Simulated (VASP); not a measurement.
# ReSe2 (P-1) in VASP: single point with PBE

Aim: the single point of ReSe2 with PBE.

All numbers are computed with VASP 6.6.1; they aren't measurements. Logs are shortened: lines on timing, memory, paths and dates and some standing lists are left out, and cuts for length are marked.

## (1) The structure

The typed cell holds 12 atoms: a = 6.644 Å, b = 6.766 Å, c = 7.067 Å, α = 91.86°, β = 104.38°, γ = 118.89°.

The cell is a database's computed one.

## (2) Single point, PBE

File INCAR:

```
SYSTEM = ReSe2
PREC     = Accurate       ! precision mode
ENCUT    = 520            ! plane-wave cutoff, eV
EDIFF    = 1E-6           ! SCF threshold, eV
ISMEAR   = 0              ! smearing method
SIGMA    = 0.1            ! smearing width, eV
LREAL    = .FALSE.        ! projectors in reciprocal space
LASPH    = .TRUE.         ! aspherical terms in the spheres
NELM     = 100            ! most SCF steps
ALGO     = Fast           ! electronic algorithm
ISIF     = 2              ! what is computed and relaxed
LWAVE    = .FALSE.        ! write WAVECAR
LCHARG   = .TRUE.         ! write CHGCAR
GGA      = PE             ! functional
LELF     = .TRUE.         ! ELF
LVHAR    = .TRUE.       
NBANDS   = 50             ! bands
```

File KPOINTS:

```
Automatic mesh
0
G
  4 4 4
  0 0 0
```

File POSCAR:

```
ReSe2
1.0
    6.6441830000      0.0000000000      0.0000000000
   -3.2685760000      5.9241070000      0.0000000000
   -1.7555760000     -1.2303010000      6.7339000000
Re Se
4 8
Direct
    0.0644710000      0.3154210000      0.4915750000
    0.9355290000      0.6845790000      0.5084250000
    0.4871980000      0.2912960000      0.4972110000
    0.5128020000      0.7087040000      0.5027890000
    0.2526670000      0.3840440000      0.2210900000
    0.7473330000      0.6159560000      0.7789100000
    0.7256410000      0.3426560000      0.2532930000
    0.2743590000      0.6573440000      0.7467070000
    0.2233260000      0.1089080000      0.7120590000
    0.7766740000      0.8910920000      0.2879410000
    0.7517400000      0.1346890000      0.6853200000
    0.2482600000      0.8653110000      0.3146800000
```

Potentials or basis: VASP PAW PBE potentials, release 64 (Re, Se).

Run with:

```sh
cat potpaw_PBE.64/Re/POTCAR potpaw_PBE.64/Se/POTCAR > POTCAR
mpirun -np 1 vasp_std > vasp.out
```

OUTCAR:

```text
SYSTEM = ReSe2
   PREC = Accurate
   ENCUT = 520
   EDIFF = 1E-6
   ISMEAR = 0
   LREAL = .FALSE.
   LASPH = .TRUE.
   NELM = 100
   ISIF = 2
   GGA = PE

 ion  position               nearest neighbor table
   1  0.064  0.315  0.492-   8 2.43   5 2.47   9 2.50   7 2.54  11 2.60  10 2.65   4 2.86   3 2.88
                             2 3.01
   2  0.936  0.685  0.508-   7 2.43   6 2.47  10 2.50   8 2.54  12 2.60   9 2.65   3 2.86   4 2.88
                             1 3.01
   3  0.487  0.291  0.497-   6 2.47   5 2.48   9 2.50   7 2.54  11 2.59  12 2.61   4 2.74   2 2.86
                             1 2.88
   4  0.513  0.709  0.503-   5 2.47   6 2.48  10 2.50   8 2.54  12 2.59  11 2.61   3 2.74   1 2.86
                             2 2.88
   5  0.253  0.384  0.221-   4 2.47   1 2.47   3 2.48
   6  0.747  0.616  0.779-   3 2.47   2 2.47   4 2.48
   7  0.726  0.343  0.253-   2 2.43   3 2.54   1 2.54
   8  0.274  0.657  0.747-   1 2.43   4 2.54   2 2.54
   9  0.223  0.109  0.712-   1 2.50   3 2.50   2 2.65
  10  0.777  0.891  0.288-   2 2.50   4 2.50   1 2.65
  11  0.752  0.135  0.685-   3 2.59   1 2.60   4 2.61
  12  0.248  0.865  0.315-   4 2.59   2 2.60   3 2.61

  LATTYP: Found a triclinic cell.
 ALAT       =     7.0669015029
 B/A-ratio  =     1.9678616690
 C/A-ratio  =     0.9401833317
 COS(alpha) =     0.0097467516
 COS(beta)  =     0.2484223106
 COS(gamma) =     0.8818693510

  Lattice vectors:

 A1 = (  -1.7555760000,  -1.2303010000,   6.7339000000)
 A2 = (  -0.1355450000,   3.4635050000,  13.4678000000)
 A3 = (  -6.6441830000,   0.0000000000,   0.0000000000)

Analysis of symmetry for initial positions (statically):
=====================================================================
 Subroutine PRICEL returns:
 Original cell was already a primitive cell.

 Routine SETGRP: Setting up the symmetry group for a
 triclinic supercell.

 Subroutine GETGRP returns: Found  2 space group operations
 (whereof  2 operations were pure point group operations)
 out of a pool of  2 trial point group operations.

The static configuration has the point symmetry S_2 .

Analysis of symmetry for dynamics (positions and initial velocities):
=====================================================================
 Subroutine PRICEL returns:
 Original cell was already a primitive cell.

 Routine SETGRP: Setting up the symmetry group for a
 triclinic supercell.

 Subroutine GETGRP returns: Found  2 space group operations
[... 136 lines left out ...]
   EMIN   =  10.00;   EMAX   =-10.00  energy-range for DOS
   EFERMI =   0.00;   METHOD = LEGACY
   ISMEAR =     0;   SIGMA  =   0.10  broadening in eV -4-tet -1-fermi 0-gaus
   EFERMI_NEDOS =   21; number of points for ismear=-14 and -15
   IALGO  =     68    algorithm
   IMIX   =      4    mixing-type and parameters
     AMIX     =   0.40;   BMIX     =  1.00
     AMIX_MAG =   1.60;   BMIX_MAG =  1.00
  volume/ion in A,a.u.               =      22.09       149.05
  Fermi-wavevector in a.u.,A,eV,Ry     =   1.079532  2.040020 15.856094  1.165390
  Thomas-Fermi vector in A             =   2.215500
   LORBIT       =      0    0 simple, 1 ext, 2 COOP (PROOUT), +10 PAW based schemes
   GGA     = PE    functional components
   LHFCALC =     F    Hartree Fock is set to
   AEXX    =    0.0000 exact exchange contribution
   IVDW    =     0    specifies the selected vdW correction
   LEPSILON=     F    determine dielectric tensor
   LRPA    =     F    only Hartree local field effects (RPA)
 non-spin polarized calculation
 RMM-DIIS sequential band-by-band and
 Gauss-broadening in eV      SIGMA  =   0.10
  energy-cutoff  :      520.00
  volume of cell :      265.05
 maximum number of plane-waves:      7174
 NGX is ok and might be reduce to    50
   NGX = 25   NGY = 25   NGZ = 27

 number of electron      75.9999997 magnetization

 Free energy of the ion-electron system (eV)
  ---------------------------------------------------
  ext. energy  EPLUGINS =         0.00000000
  ---------------------------------------------------
  free energy    TOTEN  =       -82.40824438 eV

  energy without entropy =      -82.40824438  energy(sigma->0) =      -82.40824438

 E-fermi :   4.5474     XC(G=0): -10.0436

 val. band max:        4.0898706684   @ k =   0.0000   0.0000   0.5000
 cond. band min:       5.2628638204   @ k =   0.0000   0.0000   0.5000
 fundamental gap:      1.1729931520
 Fermi energy:         4.5474181778

 k-point     1 :       0.0000    0.0000    0.0000
  band No.  band energies     occupation
      1     -10.7752      2.00000
      2      -9.4920      2.00000
      3      -9.0468      2.00000
      4      -9.0200      2.00000
      5      -8.7221      2.00000
      6      -8.6570      2.00000
[... 1261 lines left out ...]
     49       7.4694      0.00000
     50       7.8012      0.00000

 [... further k-points ...]

------------------------ aborting loop because EDIFF is reached ----------------------------------------

  FORCE on cell =-STRESS in cart. coord.  units (eV):
  Direction    XX          YY          ZZ          XY          YZ          ZX
  --------------------------------------------------------------------------------------
  -------------------------------------------------------------------------------------
  Total        2.8092074      3.3384338      4.3601505      0.1422642     -0.1186087     -0.1571986
  in kB       16.9809990     20.1800486     26.3560862      0.8599535     -0.7169617     -0.9502288
  external PRESSURE =      21.1723779 kB  Pullay stress =       0.0000000 kB

 VOLUME and BASIS-vectors are now :
 -----------------------------------------------------------------------------
  energy-cutoff  :      520.00
  volume of cell :      265.05
      direct lattice vectors                 reciprocal lattice vectors
     6.644183000  0.000000000  0.000000000     0.150507594  0.083041294  0.054410269
    -3.268576000  5.924107000  0.000000000     0.000000000  0.168801813  0.030840529
    -1.755576000 -1.230301000  6.733900000     0.000000000  0.000000000  0.148502354

 POSITION                                       TOTAL-FORCE (eV/Angst)
 -----------------------------------------------------------------------------------
     -1.46562      1.26380      3.31022        -0.073432     -0.014538     -0.081088
      3.08565      3.43000      3.42368         0.073432      0.014538      0.081088
      1.41202      1.11395      3.34817         0.038598     -0.084433     -0.031010
      0.20801      3.57986      3.38573        -0.038598      0.084433      0.031010
      0.03535      2.00311      1.48880         0.029789      0.014882     -0.344910
      1.58468      2.69070      5.24510        -0.029789     -0.014882      0.344910
      3.25662      1.71830      1.70565        -0.004596     -0.129299     -0.302396
     -1.63659      2.97550      5.02825         0.004596      0.129299      0.302396
     -0.12223     -0.23086      4.79493        -0.014812     -0.155199      0.157263
      1.74226      4.92467      1.93897         0.014812      0.155199     -0.157263
      3.35133     -0.04524      4.61488        -0.001026     -0.002204      0.095599
     -1.73129      4.73904      2.11902         0.001026      0.002204     -0.095599
 -----------------------------------------------------------------------------------
    total drift:                               -0.000000     -0.000000      0.000000

  FREE ENERGIE OF THE ION-ELECTRON SYSTEM (eV)
  ---------------------------------------------------
  free  energy   TOTEN  =       -82.4082443818 eV

  energy  without entropy=      -82.4082443818  energy(sigma->0) =      -82.40824438
```

stdout:

```text
POSCAR found type information on POSCAR ReSe
 POSCAR found :  2 types and      12 ions
 scaLAPACK will be used
 LDA part: xc-table for (Slater+PW92), standard interpolation
 POSCAR, INCAR and KPOINTS ok, starting setup
 FFT: planning ... GRIDC
 FFT: planning ... GRID_SOFT
 FFT: planning ... GRID
 WAVECAR not read
 entering main loop
WARNING in EDDRMM: call to ZHEGV failed, returncode =   8  4     17
WARNING in EDDRMM: call to ZHEGV failed, returncode =   8  4     35
WARNING in EDDRMM: call to ZHEGV failed, returncode =   8  4     39
WARNING in EDDRMM: call to ZHEGV failed, returncode =   8  4     14
WARNING in EDDRMM: call to ZHEGV failed, returncode =   8  4     38
WARNING in EDDRMM: call to ZHEGV failed, returncode =   8  4     39
WARNING in EDDRMM: call to ZHEGV failed, returncode =   8  4     26
WARNING in EDDRMM: call to ZHEGV failed, returncode =   8  4     37
WARNING in EDDRMM: call to ZHEGV failed, returncode =   8  4     29
WARNING in EDDRMM: call to ZHEGV failed, returncode =   8  4     23
[... 28 lines left out ...]
WARNING in EDDRMM: call to ZHEGV failed, returncode =   8  4     33
WARNING in EDDRMM: call to ZHEGV failed, returncode =   8  4     31
WARNING in EDDRMM: call to ZHEGV failed, returncode =   8  4     39
WARNING in EDDRMM: call to ZHEGV failed, returncode =   8  4     16
WARNING in EDDRMM: call to ZHEGV failed, returncode =   8  4     22
WARNING in EDDRMM: call to ZHEGV failed, returncode =   8  4     27
WARNING in EDDRMM: call to ZHEGV failed, returncode =   8  4     23
WARNING in EDDRMM: call to ZHEGV failed, returncode =   8  4     18
WARNING in EDDRMM: call to ZHEGV failed, returncode =   8  4      9
WARNING in EDDRMM: call to ZHEGV failed, returncode =   8  4     20
```

Run time: 19 min. Hardware: 1 thread of Intel Xeon 6975P-C (Granite Rapids), shared host; peak memory 0.61 GiB.

Results:

- Free energy: -82.4082 eV
- Pressure: 2.1 GPa
- Largest force: 0.347 eV/Å
- Band gap on the k mesh: 1.17 eV, direct

Forces on the atoms (eV/Å):
```
Re  -0.073 -0.015 -0.081
Re   0.073  0.015  0.081
Re   0.039 -0.084 -0.031
Re  -0.039  0.084  0.031
Se   0.030  0.015 -0.345
Se  -0.030 -0.015  0.345
Se  -0.005 -0.129 -0.302
Se   0.005  0.129  0.302
Se  -0.015 -0.155  0.157
Se   0.015  0.155 -0.157
Se  -0.001 -0.002  0.096
Se   0.001  0.002 -0.096
```

Caveat: spin-orbit coupling is left out, which moves the levels of the heavy elements. A k mesh can miss the band edges.
